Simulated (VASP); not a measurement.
**Sn: cell size against the level of theory**

How close do the usual functionals, with and without dispersion, come to the cell of Sn? The levels: PBE, LDA, r2SCAN and PBE + D3(BJ). LASPH is on for some levels and off for others; the table marks which. The start is a cell from a database of measured crystal structures.

Program: VASP 6.6.1. Level of theory: PBE; plane waves and PAW (Sn_d), in the first sound run; inputs show where later runs differ. Results are calculated unless marked as measured.

Experimental background.

“Diffuse scattering in metallic tin polymorphs” (2013, arxiv:1310.3080) quotes from earlier work for Sn, beta-Sn, body-centred tetragonal (literature value for beta-tin): lattice constant c (along c, experimental column) 3.182 Å.

### 1. Starting point

Before any relaxation, the start is as follows. The structure is tetragonal, space group I4_1/amd (No. 141). Conventional cell: a = 5.832 Å, b = 5.832 Å, c = 3.182 Å, α = 90.00°, β = 90.00°, γ = 90.00°. Nearest to Sn lie 6 Sn at 3.02 to 3.18 Å.

### 2. Relaxation with PBE

The start need not lie at this functional's minimum. ISIF = 3 frees volume, shape and positions, and EDIFFG sets the threshold on forces and stress at which the search stops. PBE, the usual starting point, adds the gradient of the density.

Contents of INCAR:

```
SYSTEM = Sn
PREC = Accurate
ENCUT = 520
EDIFF = 1E-06
NELM = 100
ISMEAR = -1
SIGMA = 0.05
LREAL = .FALSE.
ALGO = Normal
GGA = PE
NBANDS = 20
LORBIT = 11
LWAVE = .FALSE.
LCHARG = .FALSE.
KPAR = 2
IBRION = 2
NSW = 60
ISIF = 3
EDIFFG = -0.01
```

Contents of POSCAR:

```
Sn
1.0
   -2.9161500000      2.9161500000      1.5911500000
    2.9161500000     -2.9161500000      1.5911500000
    2.9161500000      2.9161500000     -1.5911500000
Sn
2
Direct
    0.0000000000      0.0000000000      0.0000000000
    0.7500000000      0.2500000000      0.5000000000
```

Contents of KPOINTS:

```
Automatic mesh
0
Gamma
9 9 9
0 0 0
```

Potentials, in the order of the species: Sn_d (PBE family, release 64).

The run is started by

```console
mpirun -np 2 vasp_std
```

The program printed:

```text
[banner, memory and clock lines left out]
running    2 mpi-ranks, on    1 nodes
 distrk:  each k-point on    1 cores,    2 groups
 distr:  one band on    1 cores,    1 groups

 POSCAR found type information on POSCAR Sn
 POSCAR found :  1 types and       2 ions
 LDA part: xc-table for (Slater+PW92), standard interpolation
 POSCAR, INCAR and KPOINTS ok, starting setup
 FFT: planning ... GRIDC
 FFT: planning ... GRID_SOFT
 FFT: planning ... GRID
 WAVECAR not read
 entering main loop
       N       E                     dE             d eps       ncg     rms          rms(c)
DAV:   1     0.213599142387E+03    0.21360E+03   -0.14582E+04  3052   0.218E+03
DAV:   2     0.134814534761E+02   -0.20012E+03   -0.19668E+03  3016   0.453E+02
DAV:   3    -0.694768469620E+01   -0.20429E+02   -0.20246E+02  3384   0.136E+02
DAV:   4    -0.758118719582E+01   -0.63350E+00   -0.63261E+00  3428   0.265E+01
DAV:   5    -0.760655298065E+01   -0.25366E-01   -0.25363E-01  4108   0.495E+00    0.240E+00
DAV:   6    -0.759018580983E+01    0.16367E-01   -0.33762E-02  4056   0.263E+00    0.134E+00
DAV:   7    -0.758595533292E+01    0.42305E-02   -0.19385E-02  4084   0.203E+00    0.169E-01
DAV:   8    -0.758589888685E+01    0.56446E-04   -0.20455E-03  3672   0.612E-01    0.391E-02
DAV:   9    -0.758590321592E+01   -0.43291E-05   -0.61962E-05  4052   0.752E-02    0.161E-02
DAV:  10    -0.758590190720E+01    0.13087E-05   -0.89401E-06  3816   0.395E-02    0.148E-03
DAV:  11    -0.758590210731E+01   -0.20011E-06   -0.44572E-07  2092   0.938E-03
   1 F= -.75859021E+01 E0= -.75822114E+01  d E =-.758590E+01
 curvature:   0.00 expect dE= 0.000E+00 dE for cont linesearch  0.000E+00
 trial: gam= 0.00000 g(F)=  0.682E-51 g(S)=  0.550E-01 ort = 0.000E+00 (trialstep = 0.100E+01)
 search vector abs. value=  0.550E-01
 bond charge predicted
       N       E                     dE             d eps       ncg     rms          rms(c)
DAV:   1    -0.872456752193E+01   -0.11387E+01   -0.25648E+01  3468   0.877E+01    0.560E+00
DAV:   2    -0.783542868941E+01    0.88914E+00   -0.14372E+00  3588   0.191E+01    0.259E+00
DAV:   3    -0.761591604626E+01    0.21951E+00   -0.68487E-01  4080   0.124E+01    0.299E-01
DAV:   4    -0.760669800402E+01    0.92180E-02   -0.29402E-02  3692   0.218E+00    0.116E-01
DAV:   5    -0.760547587809E+01    0.12221E-02   -0.15071E-03  4152   0.462E-01    0.504E-02
DAV:   6    -0.760537927733E+01    0.96601E-04   -0.21473E-04  3464   0.200E-01    0.103E-02
DAV:   7    -0.760537744608E+01    0.18312E-05   -0.84166E-06  4076   0.227E-02    0.213E-03
DAV:   8    -0.760537810641E+01   -0.66033E-06   -0.28517E-07  1852   0.526E-03
   2 F= -.76053781E+01 E0= -.76016795E+01  d E =-.194760E-01
[...]
3 F= -.76069377E+01 E0= -.76032352E+01  d E =-.210356E-01
[...]
4 F= -.76069230E+01 E0= -.76032213E+01  d E =-.210209E-01
 curvature:  -0.39 expect dE=-0.413E-04 dE for cont linesearch -0.120E-04
 ZBRENT: accuracy reached
 trial: gam= 0.00000 g(F)=  0.265E-50 g(S)=  0.106E-03 ort =-0.130E-02 (trialstep = 0.960E+00)
 search vector abs. value=  0.106E-03
 bond charge predicted
       N       E                     dE             d eps       ncg     rms          rms(c)
DAV:   1    -0.760819140080E+01   -0.12681E-02   -0.27708E-02  3652   0.232E+00    0.185E-01
DAV:   2    -0.760726616571E+01    0.92524E-03   -0.18660E-03  3688   0.689E-01    0.909E-02
DAV:   3    -0.760698878012E+01    0.27739E-03   -0.75795E-04  4052   0.418E-01    0.165E-02
DAV:   4    -0.760698641742E+01    0.23627E-05   -0.70258E-05  3516   0.101E-01    0.496E-03
DAV:   5    -0.760698670088E+01   -0.28346E-06   -0.26914E-06  2868   0.206E-02
   5 F= -.76069867E+01 E0= -.76032467E+01  d E =-.637325E-04
 trial-energy change:   -0.000064  1 .order   -0.000055   -0.000101   -0.000009
 step:   1.0168(harm=  1.0506)  dis= 0.00000  next Energy=    -7.606987 (dE=-0.640E-04)
 reached required accuracy - stopping structural energy minimisation
```

The job ended after 80 s (2 MPI ranks of Intel Xeon Platinum 8488C (Sapphire Rapids), shared host; peak memory 0.48 GiB).

Lines that name or quote the potential files are left out of all logs, and their timing lines are given in words.

Parts of OUTCAR (step 2):

```text
ion  position               nearest neighbor table
   1  0.000  0.000  0.000-   2 3.02   2 3.02   2 3.02   2 3.02
   2  0.750  0.250  0.500-   1 3.02   1 3.02   1 3.02   1 3.02

  LATTYP: Found a body centered tetragonal cell.
 ALAT       =     5.8323000000
 C/A-ratio  =     0.5456337980

 Subroutine GETGRP returns: Found 16 space group operations
 (whereof  8 operations were pure point group operations)

The static configuration has the point symmetry D_2d.
 The point group associated with its full space group is D_4h.

 Found     75 irreducible k-points:

   k-points           NKPTS =     75   k-points in BZ     NKDIM =     75   number of bands    NBANDS=     20

   dimension x,y,z NGX =    36 NGY =   36 NGZ =   36
   dimension x,y,z NGXF=    72 NGYF=   72 NGZF=   72

   ENCUT  =  520.0 eV  38.22 Ry    6.18 a.u.   8.22  8.22  8.22*2*pi/ulx,y,z

   NELECT =      28.0000    total number of electrons

 k-points in reciprocal lattice and weights: Automatic mesh
   0.00000000  0.00000000  0.00000000       0.001
   0.11111111 -0.00000000  0.00000000       0.011
   0.22222222  0.00000000 -0.00000000       0.011
   0.33333333 -0.00000000  0.00000000       0.011
   0.44444444  0.00000000 -0.00000000       0.011
   0.11111111  0.11111111  0.00000000       0.011
   0.22222222  0.11111111  0.00000000       0.022
   0.33333333  0.11111111  0.00000000       0.022
   0.44444444  0.11111111  0.00000000       0.022
[...]
-0.44444444  0.44444444  0.44444444       0.005
  -0.44444444 -0.44444444  0.44444444       0.003

 average (electrostatic) potential at core
       1 -99.5880       2 -99.5880

 E-fermi :   7.4394

 k-point     1 :       0.0000    0.0000    0.0000
  band No.  band energies     occupation
    ...
     10     -13.7326      2.00000
     11      -3.3750      2.00000
     12       3.6170      2.00000
     13       5.5540      2.00000
     14       5.5540      2.00000
     15      10.4566      0.00000
     16      13.3918      0.00000
     17      13.3918      0.00000
     18      14.0461      0.00000
     19      14.1467      0.00000
    ...

 k-point     2 :       0.1111   -0.0000    0.0000
  band No.  band energies     occupation
    ...
     10     -13.7396      2.00000
     11      -3.1385      2.00000
     12       3.3890      2.00000
     13       5.5799      2.00000
     14       6.2277      2.00000
     15      10.8516      0.00000
     16      12.0198      0.00000
     17      12.4225      0.00000
     18      12.9445      0.00000
     19      13.3569      0.00000
    ...

 k-point     3 :       0.2222    0.0000   -0.0000
  band No.  band energies     occupation
    ...
      9     -13.8444      2.00000
     10     -13.7570      2.00000
     11      -2.4304      2.00000
     12       3.1815      2.00000
     13       5.7099      2.00000
     14       7.6445      0.03257
     15       9.0487      0.00000
     16      10.0222      0.00000
     17      11.7992      0.00000
     18      11.8311      0.00000
    ...

  Total        0.0144459      0.0144459     -0.0078269      0.0000000      0.0000000      0.0000000
  in kB        0.4076442      0.4076442     -0.2208656      0.0000000      0.0000000      0.0000000
  external PRESSURE =       0.1981410 kB  Pullay stress =       0.0000000 kB

  energy-cutoff  :      520.00
  volume of cell :       56.78
      direct lattice vectors                 reciprocal lattice vectors
    -2.969568281  2.969568281  1.609629127     0.000000000  0.168374643  0.310630562
     2.969568281 -2.969568281  1.609629127     0.168374643  0.000000000  0.310630562
     2.969568281  2.969568281 -1.609629127     0.168374643  0.168374643  0.000000000

 POSITION                                       TOTAL-FORCE (eV/Angst)
 -----------------------------------------------------------------------------------
      2.96957      2.96957     -1.60963        -0.000000      0.000000     -0.000000
      0.00000      2.96957      0.80481         0.000000     -0.000000      0.000000
 -----------------------------------------------------------------------------------
    total drift:                               -0.000000      0.000000     -0.000000

  FREE ENERGIE OF THE ION-ELECTRON SYSTEM (eV)
  ---------------------------------------------------
  free  energy   TOTEN  =        -7.6069867009 eV

  energy  without entropy=       -7.5995067466  energy(sigma->0) =       -7.60324672

 reached required accuracy - stopping structural energy minimisation

 total charge
# of ion       s       p       d       tot
------------------------------------------
    1        1.242   0.979   9.969  12.189
    2        1.242   0.979   9.969  12.189
--------------------------------------------------
tot          2.483   1.958  19.938  24.378

[... 3 further parts left out ...]
```

The k-mesh is coarse for a metal. The run keeps the 16 symmetry operations of its start, so it cannot find a distortion of lower symmetry.

Relaxation path:

```
step  energy less that of the first step (eV)  largest force (eV/Å)  pressure (GPa)  volume (Å³)
   1                                   0.0000                0.0000            2.55        54.12
   2                                  -0.0195                0.0000           -0.63        57.57
   3                                  -0.0210                0.0000            0.05        56.81
   4                                  -0.0210                0.0000           -0.07        56.88
   5                                  -0.0211                0.0000            0.02        56.78
```

```
conventional cell, symmetrised  before  after  change
                         a (Å)   5.832  5.939  +1.8 %
                         b (Å)   5.832  5.939  +1.8 %
                         c (Å)   3.182  3.219  +1.2 %
              volume (Å³/atom)   27.06  28.39  +4.9 %
```

Final coordinates:

```xyz
2
Lattice="-2.9696 2.9696 1.6096 2.9696 -2.9696 1.6096 2.9696 2.9696 -1.6096" Properties=species:S:1:pos:R:3 pbc="T T T"
Sn    0.0000    0.0000    0.0000
Sn    0.0000    2.9696    0.8048
```

Numbers from this step:

```yaml
electrons: 28
bands: 20
irreducible_k_points: 75
symmetry_operations: 16
free_energy_toten: -7.607 eV
energy_at_zero_smearing: -7.603 eV
fermi_energy: 7.439 eV
pressure: 0.01981 GPa
metallic: yes
scf_cycles_over_all_ionic_steps: 36
```

It ends with forces that vanish by symmetry and a pressure of 0.02 GPa. The volume lies +4.9 % from that of the database's start. The conventional cell has a = 5.939 and c = 3.219 Å.

### 3. Relaxation with LDA

This step: LDA; plane waves and PAW (Sn_d) (VASP 6.6.1).

LDA, the lowest rung, knows the local density alone.

Changes to INCAR since step 2:

```diff
@@ -9,3 +9,3 @@
 ALGO = Normal
-GGA = PE
+GGA = CA
 NBANDS = 20
```

POSCAR is that of step 2.

KPOINTS is that of step 2.

The run is started by

```console
mpirun -np 2 vasp_std
```

The program printed:

```text
[banner, memory and clock lines left out]
running    2 mpi-ranks, on    1 nodes
 distrk:  each k-point on    1 cores,    2 groups
 distr:  one band on    1 cores,    1 groups

 POSCAR found type information on POSCAR Sn
 POSCAR found :  1 types and       2 ions
|                                                                             |
|               ----> ADVICE to this user running VASP <----                  |
|                                                                             |
|     You enforced a specific xc type in the INCAR file but a different       |
|     [... a line on the potential file left out ...]
|     I HOPE YOU KNOW WHAT YOU ARE DOING!                                     |
|                                                                             |

 LDA part: xc-table for (Slater(with rela. corr.)+CA(PZ))
 , standard interpolation
 POSCAR, INCAR and KPOINTS ok, starting setup
 FFT: planning ... GRIDC
 FFT: planning ... GRID_SOFT
 FFT: planning ... GRID
 WAVECAR not read
 entering main loop
       N       E                     dE             d eps       ncg     rms          rms(c)
DAV:   1     0.213326176274E+03    0.21333E+03   -0.14526E+04  3048   0.217E+03
DAV:   2     0.121447862392E+02   -0.20118E+03   -0.19774E+03  3016   0.451E+02
DAV:   3    -0.844650580893E+01   -0.20591E+02   -0.20410E+02  3396   0.137E+02
DAV:   4    -0.909206898079E+01   -0.64556E+00   -0.64450E+00  3408   0.268E+01
DAV:   5    -0.911830596591E+01   -0.26237E-01   -0.26233E-01  4120   0.505E+00    0.248E+00
DAV:   6    -0.906268580341E+01    0.55620E-01   -0.89661E-02  4096   0.453E+00    0.124E+00
DAV:   7    -0.904856381586E+01    0.14122E-01   -0.37499E-02  4132   0.283E+00    0.207E-01
DAV:   8    -0.904762026988E+01    0.94355E-03   -0.26483E-03  3680   0.732E-01    0.308E-02
DAV:   9    -0.904762574969E+01   -0.54798E-05   -0.77047E-05  4088   0.865E-02    0.138E-02
DAV:  10    -0.904762589494E+01   -0.14525E-06   -0.55937E-06  3596   0.253E-02
   1 F= -.90476259E+01 E0= -.90440113E+01  d E =-.904763E+01
 curvature:   0.00 expect dE= 0.000E+00 dE for cont linesearch  0.000E+00
 trial: gam= 0.00000 g(F)=  0.125E-50 g(S)=  0.276E-01 ort = 0.000E+00 (trialstep = 0.100E+01)
 search vector abs. value=  0.276E-01
 bond charge predicted
       N       E                     dE             d eps       ncg     rms          rms(c)
DAV:   1    -0.967420827014E+01   -0.62658E+00   -0.12235E+01  3488   0.545E+01    0.425E+00
DAV:   2    -0.916967965132E+01    0.50453E+00   -0.89055E-01  3544   0.160E+01    0.184E+00
DAV:   3    -0.906255999618E+01    0.10712E+00   -0.29520E-01  4108   0.869E+00    0.258E-01
DAV:   4    -0.905735904061E+01    0.52010E-02   -0.11984E-02  3324   0.124E+00    0.697E-02
DAV:   5    -0.905691546600E+01    0.44357E-03   -0.65040E-04  4196   0.203E-01    0.325E-02
DAV:   6    -0.905688880658E+01    0.26659E-04   -0.50747E-05  3284   0.965E-02    0.103E-02
DAV:   7    -0.905688674400E+01    0.20626E-05   -0.30399E-06  2924   0.140E-02    0.690E-04
DAV:   8    -0.905688680630E+01   -0.62302E-07   -0.36155E-07  1880   0.715E-03
   2 F= -.90568868E+01 E0= -.90531277E+01  d E =-.926091E-02
[...]
3 F= -.90581360E+01 E0= -.90543905E+01  d E =-.105101E-01
[...]
4 F= -.90584388E+01 E0= -.90545745E+01  d E =-.302795E-03
 trial-energy change:   -0.000303  1 .order   -0.000300   -0.000451   -0.000150
 step:   1.4247(harm=  1.4247)  dis= 0.00000  next Energy=    -9.058474 (dE=-0.338E-03)
 bond charge predicted
       N       E                     dE             d eps       ncg     rms          rms(c)
DAV:   1    -0.905914656433E+01   -0.70778E-03   -0.17468E-02  3552   0.108E+00    0.124E-01
DAV:   2    -0.905870876850E+01    0.43780E-03   -0.94221E-04  3580   0.488E-01    0.767E-02
DAV:   3    -0.905847555135E+01    0.23322E-03   -0.49344E-04  4032   0.319E-01    0.105E-02
DAV:   4    -0.905848193105E+01   -0.63797E-05   -0.92846E-05  3272   0.109E-01    0.589E-03
DAV:   5    -0.905848166943E+01    0.26162E-06   -0.22944E-06  2620   0.230E-02
   5 F= -.90584817E+01 E0= -.90545610E+01  d E =-.345691E-03
 curvature:  -0.72 expect dE=-0.257E-05 dE for cont linesearch -0.181E-05
 trial: gam=-0.07053 g(F)=  0.647E-49 g(S)=  0.354E-05 ort = 0.347E-04 (trialstep = 0.104E+01)
 search vector abs. value=  0.105E-05
 reached required accuracy - stopping structural energy minimisation
```

It took 1.8 min on 2 MPI ranks; peak memory 0.42 GiB; 3.4 min of CPU time.

From OUTCAR (step 3):

```text
 Found     75 irreducible k-points:

   NELECT =      28.0000    total number of electrons

 E-fermi :   8.1104

 k-point     1 :       0.0000    0.0000    0.0000
  band No.  band energies     occupation
    ...
     10     -12.8712      2.00000
     11      -3.3339      2.00000
     12       4.3795      2.00000
     13       5.9918      2.00000
     14       5.9918      2.00000
     15      11.0925      0.00000
     16      14.3623      0.00000
     17      14.3623      0.00000
     18      15.2411      0.00000
     19      15.3292      0.00000
    ...

 k-point     2 :       0.1111   -0.0000    0.0000
  band No.  band energies     occupation
    ...
     10     -12.8803      2.00000
     11      -3.0796      2.00000
     12       4.0633      2.00000
     13       6.0232      2.00000
     14       6.7905      2.00000
     15      11.5086      0.00000
     16      13.0380      0.00000
     17      13.4748      0.00000
     18      13.9165      0.00000
     19      14.3420      0.00000
    ...

  Total        0.0080847      0.0080847     -0.0040238      0.0000000     -0.0000000      0.0000000
  in kB        0.2473049      0.2473049     -0.1230840      0.0000000     -0.0000000      0.0000000
  external PRESSURE =       0.1238419 kB  Pullay stress =       0.0000000 kB

  energy-cutoff  :      520.00
  volume of cell :       52.38
      direct lattice vectors                 reciprocal lattice vectors
    -2.894090930  2.894090930  1.563359051     0.000000000  0.172765823  0.319824163
     2.894090930 -2.894090930  1.563359051     0.172765823  0.000000000  0.319824163
     2.894090930  2.894090930 -1.563359051     0.172765823  0.172765823  0.000000000

 POSITION                                       TOTAL-FORCE (eV/Angst)
 -----------------------------------------------------------------------------------
      0.00000      0.00000      0.00000         0.000000     -0.000000     -0.000000
      0.00000      2.89409      0.78168        -0.000000      0.000000      0.000000
 -----------------------------------------------------------------------------------
    total drift:                               -0.000000      0.000000     -0.000000

  FREE ENERGIE OF THE ION-ELECTRON SYSTEM (eV)
  ---------------------------------------------------
  free  energy   TOTEN  =        -9.0584816694 eV

  energy  without entropy=       -9.0506403324  energy(sigma->0) =       -9.05456100

 total charge
# of ion       s       p       d       tot
------------------------------------------
    1        1.231   1.049   9.987  12.267
    2        1.231   1.049   9.987  12.267
--------------------------------------------------
tot          2.462   2.097  19.974  24.533

[... 9 parts as in an earlier step ...]

[... 5 further parts left out ...]
```

CONTCAR:

```
Sn
   1.00000000000000
    -2.8940909302729576    2.8940909302729576    1.5633590512603637
     2.8940909302729576   -2.8940909302729576    1.5633590512603637
     2.8940909302729576    2.8940909302729576   -1.5633590512603637
  Sn
     2
Direct
     0.0000000000000000    0.0000000000000000    0.0000000000000000
     0.7500000000000000    0.2500000000000000    0.5000000000000000
```

The PAW data sets were made with PBE, though LDA sets exist; this is a small mismatch.

Step by step:

```
step  energy less that of the first step (eV)  largest force (eV/Å)  pressure (GPa)  volume (Å³)
   1                                   0.0000                0.0000           -1.80        54.12
   2                                  -0.0093                0.0000            0.73        51.78
   3                                  -0.0105                0.0000            0.04        52.36
   4                                  -0.0108                0.0000            0.03        52.37
   5                                  -0.0109                0.0000            0.01        52.38
```

```
conventional cell, symmetrised  before  after  change
                         a (Å)   5.832  5.788  -0.8 %
                         b (Å)   5.832  5.788  -0.8 %
                         c (Å)   3.182  3.127  -1.7 %
              volume (Å³/atom)   27.06  26.19  -3.2 %
```

Final coordinates:

```
Sn
1.0
    -2.89409    2.89409    1.56336
     2.89409   -2.89409    1.56336
     2.89409    2.89409   -1.56336
Sn
2
Direct
  0.00000 0.00000 0.00000
  0.75000 0.25000 0.50000
```

This step gave:

* free energy (TOTEN): -9.058 eV
* energy at zero smearing: -9.055 eV
* Fermi energy: 8.110 eV
* pressure: 0.01238 GPa

It ends at 26.19 Å³/atom, -3.2 % from the start, with 0.01 GPa left. The conventional cell has a = 5.788 and c = 3.127 Å.

(Continued in part 2 of 2.)

[Lines on the potential files, build, host, timing and source positions are cut from VASP's logs without a mark.]

[Logs are printed without paths, hosts, clocks, repeated set-up lines and the standing remarks that a program may print on its own settings, such as how far it seeks lower states.]

[Hosts, paths, dates, database ids (printed as entryN), source tags and the programs' standing remarks are cut or masked in the printed files.]

[A measured line is paired with the nearest computed mode of its activity, which favours agreement.]

[In band tables of VASP the shares of atoms and orbitals are scaled to a sum of 1 inside the atoms' spheres.]
